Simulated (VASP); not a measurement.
A run of VASP 6.6.1 is set up as follows.

File INCAR:

```
SYSTEM = MoPd
PREC = Accurate ; ENCUT = 520
EDIFF = 1E-7 ; ISMEAR = -1
SIGMA = 0.05 ; LREAL = .False.
LASPH = .True. ; NELM = 60
ALGO = Normal ; ISIF = 2
LWAVE = .False. ; LCHARG = .False.
GGA = PS ; NBANDS = 19
```

File KPOINTS:

```
Automatic mesh
0
Gamma
  11 11 6
  0 0 0
```

Contents of POSCAR:

```
MoPd
1.0
    2.7938960766      0.0000000000      0.0000000000
   -1.3969480383      2.4195849779      0.0000000000
    0.0000000000      0.0000000000      4.5663710000
Pd Mo
1 1
Direct
    0.3333333333      0.6666666667      0.0000000000
    0.6666666667      0.3333333333      0.5000000000
```

Potentials or basis: VASP PAW PBE potentials, release 64 (Pd, Mo_sv).

Run with:

```sh
$ cat potpaw_PBE.64/Pd/POTCAR potpaw_PBE.64/Mo_sv/POTCAR > POTCAR
$ mpirun -np 1 vasp_std > vasp.out
```

What does it give for the pressure?

-10.4 GPa.

Estimate the band gap on the k mesh.

none (metal or under the smearing width).

Caveat: the PAW data sets were made with another functional, which shifts forces and pressure a little.

Time and hardware: the PBEsol single point behind this (2 atoms in its input) took 26 s of wall time on one MPI rank of Intel Xeon Platinum 8488C (Sapphire Rapids). The host was shared, so the time is rough.
